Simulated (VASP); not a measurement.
Crystal: BIr.

```
CELL_PARAMETERS angstrom
3.04211 0.00000 0.00000
-1.52105 2.63454 0.00000
0.00000 0.00000 2.70297
ATOMIC_POSITIONS crystal
Ir 0.66667 0.33333 0.00000
B 0.00000 0.00000 0.50000
```

The cell comes from a database or a generator and needn't be the stable form of this composition.

| Item | Value |
| --- | --- |
| Program | VASP 6.6.1 |
| Task | relaxation of cell and atoms |
| Functional | PBEsol |
| Potentials or basis | VASP PAW PBE potentials, release 64 (Ir, B) |
| Cutoff | 600 eV |
| k mesh | 8 × 8 × 8 |
| Occupations | fermi-dirac, width 0.05 eV |
| Spin | no spin polarisation |

At the start: pressure -3.9 GPa; volume 10.83 Å³/atom.

Where does the relaxation end?

Over 5 steps the energy falls by 2.1 meV/atom and the volume is 10.69 Å³/atom (-1.3 %); space group P-6m2 (No. 187, to 0.05 Å).

The path:
| step | energy change (eV) | largest force (eV/Å) | pressure (GPa) | volume (Å³) |
| --- | --- | --- | --- | --- |
| 1 | 0.0000 | 0.0000 | -3.92 | 21.66 |
| 2 | 0.0110 | 0.0000 | 9.15 | 20.84 |
| 3 | -0.0036 | 0.0000 | 0.19 | 21.39 |
| 4 | -0.0041 | 0.0000 | -0.06 | 21.38 |
| 5 | -0.0042 | 0.0000 | -0.01 | 21.38 |

Final structure:
```yaml
crystal:
  lattice:
    - [3.02103, 0.00000, 0.00000]
    - [-1.51052, 2.61629, 0.00000]
    - [0.00000, 0.00000, 2.70468]
  atoms:
    - { symbol: Ir, position: [0.66667, 0.33333, 0.00000] }
    - { symbol: B, position: [0.00000, 0.00000, 0.50000] }
```

Caveat: the PAW data sets were made with another functional, which shifts forces and pressure a little.

Time and hardware: the PBEsol cell relaxation behind this (2 atoms in its input) took 32 s (wall time) on one MPI rank of Intel Xeon Platinum 8488C (Sapphire Rapids). Command: `mpirun -np 1 vasp_std > vasp.out`. The host was shared with other jobs.
